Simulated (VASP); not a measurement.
A run of VASP 6.6.1 is set up as follows.

The input INCAR:

```
PREC = Accurate ; ENCUT = 520
EDIFF = 1E-7 ; ISMEAR = -1
SIGMA = 0.05 ; LREAL = F
LASPH = T ; NELM = 80
ALGO = Normal ; ISIF = 2
LWAVE = F ; LCHARG = T
GGA = PE ; LELF = T
LVHAR = T ; NBANDS = 16
```

The input KPOINTS:

```
regular mesh
0
Gamma
  7 7 8
```

Contents of POSCAR:

```
AlSn
1.0
    4.1981056157      0.0000000000      0.0000000000
   -2.0990528078      3.6356661109      0.0000000000
    0.0000000000      0.0000000000      3.3068470000
Sn Al
1 1
Direct
    0.3314630000      0.6605900000      0.4958650000
    0.0056420000      0.0042750000     -0.0054530000
```

Potentials or basis: VASP PAW PBE potentials, release 64 (Sn_d, Al).

Launch:

```sh
$ cat potpaw_PBE.64/Sn_d/POTCAR potpaw_PBE.64/Al/POTCAR > POTCAR
$ mpirun -np 1 vasp_std > vasp.out
```

Task: What does it give for the pressure?

Result: 0.2 GPa.

Task: What does it give for the band gap on the k mesh?

Result: None (metal or under the smearing width).

Task: Predict the largest force.

Result: 0.147 eV/Å.

Forces in eV/Å, atoms in the order of the input:
```
Sn   0.033  0.143 -0.007
Al  -0.033 -0.143  0.007
```

The PBE single point behind this (2 atoms in its input) took 43 s (wall time) on one MPI rank of Intel Xeon 6975P-C (Granite Rapids). The host was shared with other jobs, which can slow a run.
